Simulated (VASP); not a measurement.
# MgAl2C2 (P-3m1) in VASP: notebook

MgAl2C2 is run at these levels: r2SCAN; tasks: single point, relaxation of cell and atoms.

Everything below comes from runs of VASP 6.6.1. Logs are shortened: lines on timing, memory, paths and dates and some standing lists are left out, and cuts for length are marked.

### 1 The cell of the first run

It takes space group P-3m1 (No. 164, trigonal). The conventional cell has a = 3.373 Å, b = 3.373 Å, c = 5.784 Å, α = 90.00°, β = 90.00°, γ = 120.00°. Mg (site symmetry -3m) has 6 C at 2.50 Å and 6 Al at 2.81 Å and 6 Mg at 3.37 Å within 3.4 Å. Al (site symmetry 3m) has 4 C at 2.00 to 2.19 Å and 3 Al at 2.60 Å within 2.7 Å. C (site symmetry 3m) has 4 Al at 2.00 to 2.19 Å and 3 Mg at 2.50 Å within 2.7 Å.

### 2 Single point, r2SCAN

POSCAR

```
MgAl2C2
1.0
    3.3727262562      0.0000000000      0.0000000000
   -1.6863631281      2.9208666179      0.0000000000
    0.0000000000      0.0000000000      5.7843158259
Mg Al C
1 2 2
Direct
    0.0000000000      0.0000000000      0.0000000000
    0.6666666667      0.3333333333      0.3505613908
    0.3333333333      0.6666666667      0.6494386092
    0.3333333333      0.6666666667      0.2703600041
    0.6666666667      0.3333333333      0.7296399959
```

INCAR.step1

```
PREC = Accurate ; ENCUT = 520
ISMEAR = 0 ; SIGMA = 0.01
LREAL = False ; LASPH = True
NELM = 60 ; NBANDS = 16
GGA = PE ; ALGO = Normal
EDIFF = 1E-4 ; LWAVE = True
LCHARG = False
```

INCAR.step2

```
PREC = Accurate ; ENCUT = 520
EDIFF = 1E-6 ; ISMEAR = 0
SIGMA = 0.01 ; LREAL = False
LASPH = True ; NELM = 60
ALGO = Normal ; ISIF = 2
LWAVE = False ; LCHARG = False
METAGGA = R2SCAN ; LMIXTAU = True
NBANDS = 16 ; ISTART = 1
```

KPOINTS

```
regular mesh
0
Gamma
  9 9 5
```

Potentials or basis: VASP PAW PBE potentials, release 64 (Mg, Al, C).

On the command line:

```
$ cat potpaw_PBE.64/Mg/POTCAR potpaw_PBE.64/Al/POTCAR potpaw_PBE.64/C/POTCAR > POTCAR
$ cp INCAR.step1 INCAR
$ mpirun -np 1 vasp_std > vasp.out
$ cp INCAR.step2 INCAR
$ mpirun -np 1 vasp_std > vasp.out
```

OUTCAR:

```text
PREC = Accurate
   ENCUT = 520
   EDIFF = 1E-6
   ISMEAR = 0
   LREAL = False
   LASPH = True
   NELM = 60
   ISIF = 2
   METAGGA = R2SCAN
   ISTART = 1

 ion  position               nearest neighbor table
   1  0.000  0.000  0.000-   4 2.50   5 2.50   5 2.50   4 2.50   5 2.50   4 2.50   2 2.81   3 2.81
                             3 2.81   2 2.81   2 2.81   3 2.81
   2  0.667  0.333  0.351-   4 2.00   4 2.00   4 2.00   5 2.19   3 2.60   3 2.60   3 2.60   1 2.81
                             1 2.81   1 2.81
   3  0.333  0.667  0.649-   5 2.00   5 2.00   5 2.00   4 2.19   2 2.60   2 2.60   2 2.60   1 2.81
                             1 2.81   1 2.81
   4  0.333  0.667  0.270-   2 2.00   2 2.00   2 2.00   3 2.19   1 2.50   1 2.50   1 2.50
   5  0.667  0.333  0.730-   3 2.00   3 2.00   3 2.00   2 2.19   1 2.50   1 2.50   1 2.50

  LATTYP: Found a hexagonal cell.
 ALAT       =     3.3727262562
 C/A-ratio  =     1.7150267726

  Lattice vectors:

 A1 = (   3.3727262562,   0.0000000000,   0.0000000000)
 A2 = (  -1.6863631281,   2.9208666179,   0.0000000000)
 A3 = (   0.0000000000,   0.0000000000,   5.7843158259)

Analysis of symmetry for initial positions (statically):
=====================================================================
 Subroutine PRICEL returns:
 Original cell was already a primitive cell.

 Routine SETGRP: Setting up the symmetry group for a
 hexagonal supercell.

 Subroutine GETGRP returns: Found 12 space group operations
 (whereof 12 operations were pure point group operations)
 out of a pool of 24 trial point group operations.

The static configuration has the point symmetry D_3d.

Analysis of symmetry for dynamics (positions and initial velocities):
=====================================================================
 Subroutine PRICEL returns:
 Original cell was already a primitive cell.

 Routine SETGRP: Setting up the symmetry group for a
 hexagonal supercell.

 Subroutine GETGRP returns: Found 12 space group operations
 (whereof 12 operations were pure point group operations)
 out of a pool of 24 trial point group operations.

The dynamic configuration has the point symmetry D_3d.

 Subroutine INISYM returns: Found 12 space group operations
 (whereof 12 operations are pure point group operations),
 and found     1 'primitive' translations

----------------------------------------------------------------------------------------

                                     Primitive cell

  volume of cell :      56.9829

  direct lattice vectors                    reciprocal lattice vectors
     3.372726256  0.000000000  0.000000000     0.296496046  0.171182072  0.000000000
    -1.686363128  2.920866618  0.000000000     0.000000000  0.342364144  0.000000000
     0.000000000  0.000000000  5.784315826     0.000000000  0.000000000  0.172881293

  length of vectors
     3.372726256  3.372726256  5.784315826     0.342364144  0.342364144  0.172881293

  position of ions in fractional coordinates (direct lattice)
     0.000000000  0.000000000  0.000000000
     0.666666667  0.333333333  0.350561391
     0.333333333  0.666666667  0.649438609
     0.333333333  0.666666667  0.270360004
     0.666666667  0.333333333  0.729639996

  ion indices of the primitive-cell ions
   primitive index   ion index
                 1           1
                 2           2
                 3           3
                 4           4
                 5           5

----------------------------------------------------------------------------------------

 KPOINTS: regular mesh

Automatic generation of k-mesh.
 Grid dimensions read from file:
 generate k-points for:    9    9    5

 Generating k-lattice:

  Cartesian coordinates                     Fractional coordinates (reciprocal lattice)
     0.032944005  0.019020230  0.000000000     0.111111111  0.000000000  0.000000000
     0.000000000  0.038040460  0.000000000     0.000000000  0.111111111  0.000000000
     0.000000000  0.000000000  0.034576259     0.000000000  0.000000000  0.200000000

  Length of vectors
     0.038040460  0.038040460  0.034576259

  Shift w.r.t. Gamma in fractional coordinates (k-lattice)
     0.000000000  0.000000000  0.000000000

 Subroutine IBZKPT returns following result:
 ===========================================

 Found     50 irreducible k-points:

 Following reciprocal coordinates:
            Coordinates               Weight
  0.000000  0.000000  0.000000      1.000000
  0.111111  0.000000  0.000000      6.000000
  0.222222  0.000000  0.000000      6.000000
  0.333333  0.000000  0.000000      6.000000
  0.444444  0.000000  0.000000      6.000000
  0.111111  0.111111  0.000000      6.000000
[... 16 lines left out ...]
  0.222222  0.111111  0.200000     12.000000
 -0.111111  0.333333  0.200000     12.000000
 [... further k-points ...]
   k-points           NKPTS =     50   k-points in BZ     NKDIM =     50   number of bands    NBANDS=     16
   number of dos      NEDOS =    301   number of ions     NIONS =      5
   total plane-waves  NPLWV =  37632
   dimension x,y,z NGX =    28 NGY =   28 NGZ =   48
   dimension x,y,z NGXF=    56 NGYF=   56 NGZF=   96
   ions per type =               1   2   2
   NGX,Y,Z   is equivalent  to a cutoff of  13.80, 13.80, 13.80 a.u.
   NGXF,Y,Z  is equivalent  to a cutoff of  27.60, 27.60, 27.59 a.u.
 SYSTEM =  unknown system
   PREC   = accura    normal or accurate (medium, high low for compatibility)
   ISTART =      1    job   : 0-new  1-cont  2-samecut
   ICHARG =      0    charge: 1-file 2-atom 10-const
   ISPIN  =      1    spin polarized calculation?
   LNONCOLLINEAR =      F non collinear calculations
   LSORBIT =      F    spin-orbit coupling
   LASPH  =      T    aspherical Exc in radial PAW
   ENCUT  =  520.0 eV  38.22 Ry    6.18 a.u.   6.27  6.27 10.75*2*pi/ulx,y,z
   NELM   =     60;   NELMIN=  2; NELMDL=  0     # of ELM steps
   EDIFF  = 0.1E-05   stopping-criterion for ELM
   LREAL  =      F    real-space projection
   EDIFFG = 0.1E-04   stopping-criterion for IOM
   NSW    =      0    number of steps for IOM
   IBRION =     -1    ionic relax: 0-MD 1-quasi-New 2-CG
   NFREE  =      0    steps in history (QN), initial steepest desc. (CG)
   ISIF   =      2    stress and relaxation
   ISYM   =      2    0-nonsym 1-usesym 2-fastsym
   POTIM  = 0.5000    time-step for ionic-motion
   TEBEG  =    0.0;   TEEND  =   0.0 temperature during run
   PSTRESS=    0.0 pullay stress
   NELECT =      16.0000    total number of electrons
   NUPDOWN=      -1.0000    fix difference up-down
   EMIN   =  10.00;   EMAX   =-10.00  energy-range for DOS
   EFERMI =   0.00;   METHOD = LEGACY
   ISMEAR =     0;   SIGMA  =   0.01  broadening in eV -4-tet -1-fermi 0-gaus
   EFERMI_NEDOS =   21; number of points for ismear=-14 and -15
   IALGO  =     38    algorithm
   IMIX   =      4    mixing-type and parameters
     AMIX     =   0.40;   BMIX     =  1.00
     AMIX_MAG =   1.60;   BMIX_MAG =  1.00
  volume/ion in A,a.u.               =      11.40        76.91
  Fermi-wavevector in a.u.,A,eV,Ry     =   1.072013  2.025810 15.635965  1.149211
  Thomas-Fermi vector in A             =   2.207770
   LORBIT       =      0    0 simple, 1 ext, 2 COOP (PROOUT), +10 PAW based schemes
   METAGGA = R2SCAN    functional components
   LHFCALC =     F    Hartree Fock is set to
   AEXX    =    0.0000 exact exchange contribution
   IVDW    =     0    specifies the selected vdW correction
   LEPSILON=     F    determine dielectric tensor
   LRPA    =     F    only Hartree local field effects (RPA)
 non-spin polarized calculation
 Gauss-broadening in eV      SIGMA  =   0.01
  energy-cutoff  :      520.00
  volume of cell :       56.98
 maximum number of plane-waves:      1557
 NGX is ok and might be reduce to    28
   NGX = 13   NGY = 13   NGZ = 21

 number of electron      16.0000000 magnetization

 Free energy of the ion-electron system (eV)
  ---------------------------------------------------
  ext. energy  EPLUGINS =         0.00000000
  ---------------------------------------------------
  free energy    TOTEN  =       -38.53541408 eV

  energy without entropy =      -38.53541408  energy(sigma->0) =      -38.53541408

 E-fermi :   6.7280     XC(G=0): -11.2880

 val. band max:        6.6671797899   @ k =   0.1111   0.0000   0.0000
 cond. band min:       8.8899974295   @ k =   0.4444   0.0000   0.4000
 fundamental gap:      2.2228176397
 Fermi energy:         6.7279750596

 k-point     1 :       0.0000    0.0000    0.0000
  band No.  band energies     occupation
      1      -7.3297      2.00000
      2      -4.7504      2.00000
      3       0.0181      2.00000
      4       5.5299      2.00000
      5       5.5299      2.00000
      6       6.4521      2.00000
[... 8 lines left out ...]
     15      15.2925      0.00000
     16      16.6224      0.00000

 k-point     2 :       0.1111    0.0000    0.0000
  band No.  band energies     occupation
      1      -7.1530      2.00000
      2      -4.6210      2.00000
      3       0.2067      2.00000
      4       4.5100      2.00000
      5       5.2666      2.00000
      6       5.7069      2.00000
[... 8 lines left out ...]
     15      15.3263      0.00000
     16      15.5935      0.00000

 k-point     3 :       0.2222    0.0000    0.0000
  band No.  band energies     occupation
      1      -6.6383      2.00000
      2      -4.2728      2.00000
      3       0.7602      2.00000
      4       2.7663      2.00000
      5       4.2195      2.00000
      6       4.7456      2.00000
[... 8 lines left out ...]
     15      15.8629      0.00000
     16      16.2417      0.00000

 k-point     4 :       0.3333    0.0000    0.0000
  band No.  band energies     occupation
      1      -5.8477      2.00000
      2      -3.8761      2.00000
      3       1.1651      2.00000
      4       1.6365      2.00000
      5       2.7118      2.00000
      6       4.2835      2.00000
[... 8 lines left out ...]
     15      16.4984      0.00000
     16      17.8050      0.00000

 k-point     5 :       0.4444    0.0000    0.0000
  band No.  band energies     occupation
      1      -4.9951      2.00000
      2      -3.8125      2.00000
      3       0.3249      2.00000
      4       1.5952      2.00000
      5       2.6412      2.00000
      6       4.0262      2.00000
[... 8 lines left out ...]
     15      16.2739      0.00000
     16      17.8070      0.00000

 k-point     6 :       0.1111    0.1111    0.0000
  band No.  band energies     occupation
      1      -6.8070      2.00000
      2      -4.3809      2.00000
      3       0.5782      2.00000
      4       3.4221      2.00000
      5       4.2187      2.00000
      6       5.2182      2.00000
[... 8 lines left out ...]
     15      15.7656      0.00000
     16      15.8814      0.00000
[... 267 lines left out ...]
 k-point    21 :       0.0000    0.4444    0.2000
  band No.  band energies     occupation
      1      -4.9386      2.00000
      2      -3.8551      2.00000
      3       0.1341      2.00000
      4       1.2926      2.00000
      5       3.2182      2.00000
      6       4.0897      2.00000
[... 8 lines left out ...]
     15      17.3160      0.00000
     16      18.4298      0.00000

 k-point    22 :       0.1111    0.1111    0.2000
  band No.  band energies     occupation
      1      -6.7130      2.00000
      2      -4.6312      2.00000
      3       1.0580      2.00000
      4       3.4597      2.00000
      5       4.1968      2.00000
      6       5.0926      2.00000
[... 8 lines left out ...]
     15      15.6953      0.00000
     16      16.1143      0.00000

 k-point    23 :       0.2222    0.1111    0.2000
  band No.  band energies     occupation
      1      -6.0621      2.00000
      2      -4.1962      2.00000
      3       1.3893      2.00000
      4       2.3767      2.00000
      5       2.8842      2.00000
      6       4.2653      2.00000
[... 8 lines left out ...]
     15      16.0308      0.00000
     16      16.6558      0.00000

 k-point    24 :      -0.1111    0.3333    0.2000
  band No.  band energies     occupation
      1      -6.0643      2.00000
      2      -4.1894      2.00000
      3       1.3284      2.00000
      4       2.3481      2.00000
      5       3.0527      2.00000
      6       4.1876      2.00000
[... 8 lines left out ...]
     15      15.8347      0.00000
     16      16.9071      0.00000

 [... further k-points ...]

------------------------ aborting loop because EDIFF is reached ----------------------------------------

  FORCE on cell =-STRESS in cart. coord.  units (eV):
  Direction    XX          YY          ZZ          XY          YZ          ZX
  --------------------------------------------------------------------------------------
  -------------------------------------------------------------------------------------
  Total       -0.1819802     -0.1819802     -0.2096061      0.0000000     -0.0000000      0.0000000
  in kB       -5.1167002     -5.1167002     -5.8934516      0.0000000     -0.0000000      0.0000000
  external PRESSURE =      -5.3756173 kB  Pullay stress =       0.0000000 kB

 VOLUME and BASIS-vectors are now :
 -----------------------------------------------------------------------------
  energy-cutoff  :      520.00
  volume of cell :       56.98
      direct lattice vectors                 reciprocal lattice vectors
     3.372726256  0.000000000  0.000000000     0.296496046  0.171182072  0.000000000
    -1.686363128  2.920866618  0.000000000     0.000000000  0.342364144  0.000000000
     0.000000000  0.000000000  5.784315826     0.000000000  0.000000000  0.172881293

 POSITION                                       TOTAL-FORCE (eV/Angst)
 -----------------------------------------------------------------------------------
      0.00000      0.00000      0.00000         0.000000      0.000000      0.000000
      1.68636      0.97362      2.02776         0.000000      0.000000      0.002857
     -0.00000      1.94724      3.75656        -0.000000      0.000000     -0.002857
     -0.00000      1.94724      1.56385        -0.000000      0.000000      0.000735
      1.68636      0.97362      4.22047         0.000000     -0.000000     -0.000735
 -----------------------------------------------------------------------------------
    total drift:                                0.000000     -0.000000      0.000000

  FREE ENERGIE OF THE ION-ELECTRON SYSTEM (eV)
  ---------------------------------------------------
  free  energy   TOTEN  =       -38.5354140817 eV

  energy  without entropy=      -38.5354140817  energy(sigma->0) =      -38.53541408
```

Run time: 2 min. Hardware: 1 thread of Intel Xeon Platinum 8559C (Emerald Rapids), shared host; peak memory 0.22 GiB.

What came out:

| Item | Value |
| --- | --- |
| Free energy | -38.5354 eV |
| Pressure | -0.5 GPa |
| Band gap on the k mesh | 2.22 eV (least direct gap 3.47 eV) |

Forces on the atoms (eV/Å):
```
Mg   0.000  0.000  0.000
Al   0.000  0.000  0.003
Al   0.000  0.000 -0.003
C    0.000  0.000  0.001
C    0.000  0.000 -0.001
```

Stress tensor (GPa, compression positive):
```
-0.51  0.00  0.00
 0.00 -0.51  0.00
 0.00  0.00 -0.59
```

Caveat: the PAW data sets were made with another functional, which shifts forces and pressure a little. A k mesh can miss the band edges.

[end of part 1 of 2]
